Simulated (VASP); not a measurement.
# BaPbO3 (P4/mmm) in VASP: single point with PBEsol

Aim: the single point of BaPbO3 with PBEsol.

All numbers are computed with VASP 6.6.1; they aren't measurements. Logs are shortened: lines on timing, memory, paths and dates and some standing lists are left out, and cuts for length are marked.

## 1. The cell of the first run

It takes space group P4/mmm (No. 123, tetragonal). The conventional cell has a = 4.368 Å, b = 4.368 Å, c = 4.243 Å, α = 90.00°, β = 90.00°, γ = 90.00°. Ba (site symmetry 4/mmm) has 12 O at 3.04 to 3.09 Å and 8 Pb at 3.75 Å within 4.0 Å. Within 2.8 Å of Pb (site symmetry 4/mmm) lie 6 O at 2.12 to 2.18 Å. O (site symmetry mmm) has 2 Pb at 2.18 Å within 2.9 Å. Within 2.8 Å of O (site symmetry 4/mmm) lie 2 Pb at 2.12 Å.

## 2. Single point, PBEsol

File INCAR:

```
SYSTEM = BaPbO3
PREC = Accurate ; ENCUT = 600
EDIFF = 1E-6 ; ISMEAR = -4
SIGMA = 0.1 ; LREAL = .FALSE.
LASPH = .TRUE. ; NELM = 120
ALGO = Normal ; ISIF = 2
LWAVE = .FALSE. ; LCHARG = .TRUE.
GGA = PS ; LELF = .TRUE.
LVHAR = .TRUE. ; NBANDS = 29
GGA_COMPAT = .FALSE.
```

File KPOINTS:

```
regular mesh
0
G
  8 8 8
  0 0 0
```

File POSCAR:

```
BaPbO3
1.0
    4.3677023730      0.0000000000      0.0000000000
    0.0000000000      4.3677023730      0.0000000000
    0.0000000000      0.0000000000      4.2434043078
Ba Pb O
1 1 3
Direct
    0.5000000000      0.5000000000      0.5000000000
    0.0000000000      0.0000000000      0.0000000000
    0.0000000000      0.5000000000      0.0000000000
    0.0000000000      0.0000000000      0.5000000000
    0.5000000000      0.0000000000      0.0000000000
```

Potentials or basis: VASP PAW PBE potentials, release 64 (Ba_sv, Pb_d, O).

Started as:

```sh
$ cat potpaw_PBE.64/Ba_sv/POTCAR potpaw_PBE.64/Pb_d/POTCAR potpaw_PBE.64/O/POTCAR > POTCAR
$ mpirun -np 1 vasp_std > vasp.out
```

OUTCAR:

```text
SYSTEM = BaPbO3
   PREC = Accurate
   ENCUT = 600
   EDIFF = 1E-6
   ISMEAR = -4
   LREAL = .FALSE.
   LASPH = .TRUE.
   NELM = 120
   ISIF = 2
   GGA = PS

 ion  position               nearest neighbor table
   1  0.500  0.500  0.500-   3 3.04   5 3.04   3 3.04   5 3.04   5 3.04   5 3.04   3 3.04   3 3.04
                             4 3.09   4 3.09   4 3.09   4 3.09   2 3.75   2 3.75   2 3.75   2 3.75
   2  0.000  0.000  0.000-   4 2.12   4 2.12   5 2.18   3 2.18   3 2.18   5 2.18   1 3.75   1 3.75
                             1 3.75   1 3.75   1 3.75   1 3.75   1 3.75   1 3.75
   3  0.000  0.500  0.000-   2 2.18   2 2.18   1 3.04   1 3.04   1 3.04   1 3.04
   4  0.000  0.000  0.500-   2 2.12   2 2.12   1 3.09   1 3.09   1 3.09   1 3.09
   5  0.500  0.000  0.000-   2 2.18   2 2.18   1 3.04   1 3.04   1 3.04   1 3.04

  LATTYP: Found a simple tetragonal cell.
 ALAT       =     4.3677023730
 C/A-ratio  =     0.9715415441

  Lattice vectors:

 A1 = (   4.3677023730,   0.0000000000,   0.0000000000)
 A2 = (   0.0000000000,   4.3677023730,   0.0000000000)
 A3 = (   0.0000000000,   0.0000000000,   4.2434043078)

Analysis of symmetry for initial positions (statically):
=====================================================================
 Subroutine PRICEL returns:
 Original cell was already a primitive cell.

 Routine SETGRP: Setting up the symmetry group for a
 simple tetragonal supercell.

 Subroutine GETGRP returns: Found 16 space group operations
 (whereof 16 operations were pure point group operations)
 out of a pool of 16 trial point group operations.

The static configuration has the point symmetry D_4h.

Analysis of symmetry for dynamics (positions and initial velocities):
=====================================================================
 Subroutine PRICEL returns:
 Original cell was already a primitive cell.

 Routine SETGRP: Setting up the symmetry group for a
 simple tetragonal supercell.

 Subroutine GETGRP returns: Found 16 space group operations
 (whereof 16 operations were pure point group operations)
 out of a pool of 16 trial point group operations.

The dynamic configuration has the point symmetry D_4h.

 Subroutine INISYM returns: Found 16 space group operations
 (whereof 16 operations are pure point group operations),
 and found     1 'primitive' translations

----------------------------------------------------------------------------------------

                                     Primitive cell

  volume of cell :      80.9507

  direct lattice vectors                    reciprocal lattice vectors
     4.367702373  0.000000000  0.000000000     0.228953329  0.000000000  0.000000000
     0.000000000  4.367702373  0.000000000     0.000000000  0.228953329  0.000000000
     0.000000000  0.000000000  4.243404308     0.000000000  0.000000000  0.235659845

  length of vectors
     4.367702373  4.367702373  4.243404308     0.228953329  0.228953329  0.235659845

  position of ions in fractional coordinates (direct lattice)
     0.500000000  0.500000000  0.500000000
     0.000000000  0.000000000  0.000000000
     0.000000000  0.500000000  0.000000000
     0.000000000  0.000000000  0.500000000
     0.500000000  0.000000000  0.000000000

  ion indices of the primitive-cell ions
   primitive index   ion index
                 1           1
                 2           2
                 3           3
                 4           4
                 5           5

----------------------------------------------------------------------------------------

 KPOINTS: regular mesh

Automatic generation of k-mesh.
 Grid dimensions read from file:
 generate k-points for:    8    8    8

 Generating k-lattice:

  Cartesian coordinates                     Fractional coordinates (reciprocal lattice)
     0.028619166  0.000000000  0.000000000     0.125000000  0.000000000  0.000000000
     0.000000000  0.028619166  0.000000000     0.000000000  0.125000000  0.000000000
     0.000000000  0.000000000  0.029457481     0.000000000  0.000000000  0.125000000

  Length of vectors
     0.028619166  0.028619166  0.029457481

  Shift w.r.t. Gamma in fractional coordinates (k-lattice)
     0.000000000  0.000000000  0.000000000

 TETIRR: Found    768 inequivalent tetrahedra from     3072

 Subroutine IBZKPT returns following result:
 ===========================================

 Found     75 irreducible k-points:

 Following reciprocal coordinates:
            Coordinates               Weight
  0.000000  0.000000  0.000000      1.000000
  0.125000  0.000000  0.000000      4.000000
  0.250000  0.000000  0.000000      4.000000
  0.375000  0.000000  0.000000      4.000000
  0.500000  0.000000  0.000000      2.000000
  0.125000  0.125000  0.000000      4.000000
[... 16 lines left out ...]
  0.375000  0.125000  0.125000     16.000000
  0.500000  0.125000  0.125000      8.000000
 [... further k-points ...]
   k-points           NKPTS =     75   k-points in BZ     NKDIM =     75   number of bands    NBANDS=     29
   number of dos      NEDOS =    301   number of ions     NIONS =      5
   total plane-waves  NPLWV =  46656
   dimension x,y,z NGX =    36 NGY =   36 NGZ =   36
   dimension x,y,z NGXF=    72 NGYF=   72 NGZF=   72
   ions per type =               1   1   3
   NGX,Y,Z   is equivalent  to a cutoff of  13.70, 13.70, 14.10 a.u.
   NGXF,Y,Z  is equivalent  to a cutoff of  27.41, 27.41, 28.21 a.u.
 SYSTEM =  BaPbO3
   PREC   = accura    normal or accurate (medium, high low for compatibility)
   ISTART =      0    job   : 0-new  1-cont  2-samecut
   ICHARG =      2    charge: 1-file 2-atom 10-const
   ISPIN  =      1    spin polarized calculation?
   LNONCOLLINEAR =      F non collinear calculations
   LSORBIT =      F    spin-orbit coupling
   LASPH  =      T    aspherical Exc in radial PAW
   ENCUT  =  600.0 eV  44.10 Ry    6.64 a.u.   8.72  8.72  8.48*2*pi/ulx,y,z
   NELM   =    120;   NELMIN=  2; NELMDL= -5     # of ELM steps
   EDIFF  = 0.1E-05   stopping-criterion for ELM
   LREAL  =      F    real-space projection
   EDIFFG = 0.1E-04   stopping-criterion for IOM
   NSW    =      0    number of steps for IOM
   IBRION =     -1    ionic relax: 0-MD 1-quasi-New 2-CG
   NFREE  =      0    steps in history (QN), initial steepest desc. (CG)
   ISIF   =      2    stress and relaxation
   ISYM   =      2    0-nonsym 1-usesym 2-fastsym
   POTIM  = 0.5000    time-step for ionic-motion
   TEBEG  =    0.0;   TEEND  =   0.0 temperature during run
   PSTRESS=    0.0 pullay stress
   NELECT =      42.0000    total number of electrons
   NUPDOWN=      -1.0000    fix difference up-down
   EMIN   =  10.00;   EMAX   =-10.00  energy-range for DOS
   EFERMI =   0.00;   METHOD = LEGACY
   ISMEAR =    -4;   SIGMA  =   0.10  broadening in eV -4-tet -1-fermi 0-gaus
   EFERMI_NEDOS =   21; number of points for ismear=-14 and -15
   IALGO  =     38    algorithm
   IMIX   =      4    mixing-type and parameters
     AMIX     =   0.40;   BMIX     =  1.00
     AMIX_MAG =   1.60;   BMIX_MAG =  1.00
  volume/ion in A,a.u.               =      16.19       109.26
  Fermi-wavevector in a.u.,A,eV,Ry     =   1.315481  2.485898 23.544733  1.730489
  Thomas-Fermi vector in A             =   2.445660
   LORBIT       =      0    0 simple, 1 ext, 2 COOP (PROOUT), +10 PAW based schemes
   GGA     = PS    functional components
   LHFCALC =     F    Hartree Fock is set to
   AEXX    =    0.0000 exact exchange contribution
   IVDW    =     0    specifies the selected vdW correction
   LEPSILON=     F    determine dielectric tensor
   LRPA    =     F    only Hartree local field effects (RPA)
 non-spin polarized calculation
 Fermi weights with tetrahedron method witout Bloechl corrections
  energy-cutoff  :      600.00
  volume of cell :       80.95
 maximum number of plane-waves:      2733
 NGX is ok and might be reduce to    36
   NGX = 17   NGY = 17   NGZ = 17

 number of electron      41.9999996 magnetization

 Free energy of the ion-electron system (eV)
  ---------------------------------------------------
  ext. energy  EPLUGINS =         0.00000000
  ---------------------------------------------------
  free energy    TOTEN  =       -30.35948295 eV

  energy without entropy =      -30.35948295  energy(sigma->0) =      -30.35948295

 E-fermi :   3.1150     XC(G=0): -10.7103

 val. band max:        3.1585126329   @ k =   0.5000   0.5000   0.5000
 cond. band min:       2.9477234380   @ k =   0.1250   0.0000   0.0000
 fundamental gap:     -0.2107891949
 Fermi energy:         3.1150373547

 k-point     1 :       0.0000    0.0000    0.0000
  band No.  band energies     occupation
      1     -22.2232      2.00000
      2     -14.5758      2.00000
      3     -14.1776      2.00000
      4     -13.9793      2.00000
      5     -11.8541      2.00000
      6     -11.8531      2.00000
[... 21 lines left out ...]
     28      10.0934      0.00000
     29      14.6467      0.00000

 k-point     2 :       0.1250    0.0000    0.0000
  band No.  band energies     occupation
      1     -22.2183      2.00000
      2     -14.5797      2.00000
      3     -14.1470      2.00000
      4     -13.9107      2.00000
      5     -11.8598      2.00000
      6     -11.8586      2.00000
[... 21 lines left out ...]
     28      10.2521      0.00000
     29      14.4513      0.00000

 k-point     3 :       0.2500    0.0000    0.0000
  band No.  band energies     occupation
      1     -22.2064      2.00000
      2     -14.5909      2.00000
      3     -14.1412      2.00000
      4     -13.6221      2.00000
      5     -11.8736      2.00000
      6     -11.8718      2.00000
[... 21 lines left out ...]
     28      10.6230      0.00000
     29      13.9146      0.00000

 k-point     4 :       0.3750    0.0000    0.0000
  band No.  band energies     occupation
      1     -22.1943      2.00000
      2     -14.6046      2.00000
      3     -14.1580      2.00000
      4     -13.1558      2.00000
      5     -11.8872      2.00000
      6     -11.8849      2.00000
[... 21 lines left out ...]
     28      11.4341      0.00000
     29      13.2635      0.00000

 k-point     5 :       0.5000    0.0000    0.0000
  band No.  band energies     occupation
      1     -22.1893      2.00000
      2     -14.6109      2.00000
      3     -14.1660      2.00000
      4     -12.8220      2.00000
      5     -11.8928      2.00000
      6     -11.8902      2.00000
[... 21 lines left out ...]
     28      12.1342      0.00000
     29      13.0074      0.00000
[... 510 lines left out ...]
     28      10.5626      0.00000
     29      14.2466      0.00000

 k-point    22 :       0.2500    0.1250    0.1250
  band No.  band energies     occupation
      1     -22.1966      2.00000
      2     -14.4698      2.00000
      3     -14.0345      2.00000
      4     -13.6346      2.00000
      5     -11.8790      2.00000
      6     -11.8762      2.00000
[... 21 lines left out ...]
     28      11.0467      0.00000
     29      13.5946      0.00000

 k-point    23 :       0.3750    0.1250    0.1250
  band No.  band energies     occupation
      1     -22.1854      2.00000
      2     -14.4787      2.00000
      3     -14.0432      2.00000
      4     -13.1756      2.00000
      5     -11.8930      2.00000
      6     -11.8871      2.00000
[... 21 lines left out ...]
     28      11.6447      0.00000
     29      12.9467      0.00000

 k-point    24 :       0.5000    0.1250    0.1250
  band No.  band energies     occupation
      1     -22.1807      2.00000
      2     -14.4830      2.00000
      3     -14.0493      2.00000
      4     -12.8457      2.00000
      5     -11.8987      2.00000
      6     -11.8916      2.00000
[... 21 lines left out ...]
     28      11.9650      0.00000
     29      12.9466      0.00000

 [... further k-points ...]

------------------------ aborting loop because EDIFF is reached ----------------------------------------

  FORCE on cell =-STRESS in cart. coord.  units (eV):
  Direction    XX          YY          ZZ          XY          YZ          ZX
  --------------------------------------------------------------------------------------
  -------------------------------------------------------------------------------------
  Total       -2.0161235     -2.0161235      0.3475492      0.0000000      0.0000000     -0.0000000
  in kB      -39.9031534    -39.9031534      6.8786998      0.0000000      0.0000000     -0.0000000
  external PRESSURE =     -24.3092024 kB  Pullay stress =       0.0000000 kB

 VOLUME and BASIS-vectors are now :
 -----------------------------------------------------------------------------
  energy-cutoff  :      600.00
  volume of cell :       80.95
      direct lattice vectors                 reciprocal lattice vectors
     4.367702373  0.000000000  0.000000000     0.228953329  0.000000000  0.000000000
     0.000000000  4.367702373  0.000000000     0.000000000  0.228953329  0.000000000
     0.000000000  0.000000000  4.243404308     0.000000000  0.000000000  0.235659845

 POSITION                                       TOTAL-FORCE (eV/Angst)
 -----------------------------------------------------------------------------------
      2.18385      2.18385      2.12170         0.000000      0.000000      0.000000
      0.00000      0.00000      0.00000         0.000000      0.000000      0.000000
      0.00000      2.18385      0.00000         0.000000      0.000000      0.000000
      0.00000      0.00000      2.12170         0.000000      0.000000      0.000000
      2.18385      0.00000      0.00000         0.000000      0.000000      0.000000
 -----------------------------------------------------------------------------------
    total drift:                                0.000000      0.000000     -0.000000

  FREE ENERGIE OF THE ION-ELECTRON SYSTEM (eV)
  ---------------------------------------------------
  free  energy   TOTEN  =       -30.3594829465 eV

  energy  without entropy=      -30.3594829465  energy(sigma->0) =      -30.35948295
```

It took 2.9 min on 1 thread of Intel Xeon 8481C, shared host; peak memory 0.36 GiB.

Results:

```yaml
Free_energy: -30.3595 eV
Pressure: -2.4 GPa
Band_gap_on_the_k_mesh: zero (bands 21 and 22 overlap by 0.55 eV)
```

Caveat: the PAW data sets were made with another functional, which shifts forces and pressure a little; spin-orbit coupling is left out, which moves the levels of the heavy elements; tetrahedron occupations give inexact forces and stress in metals.
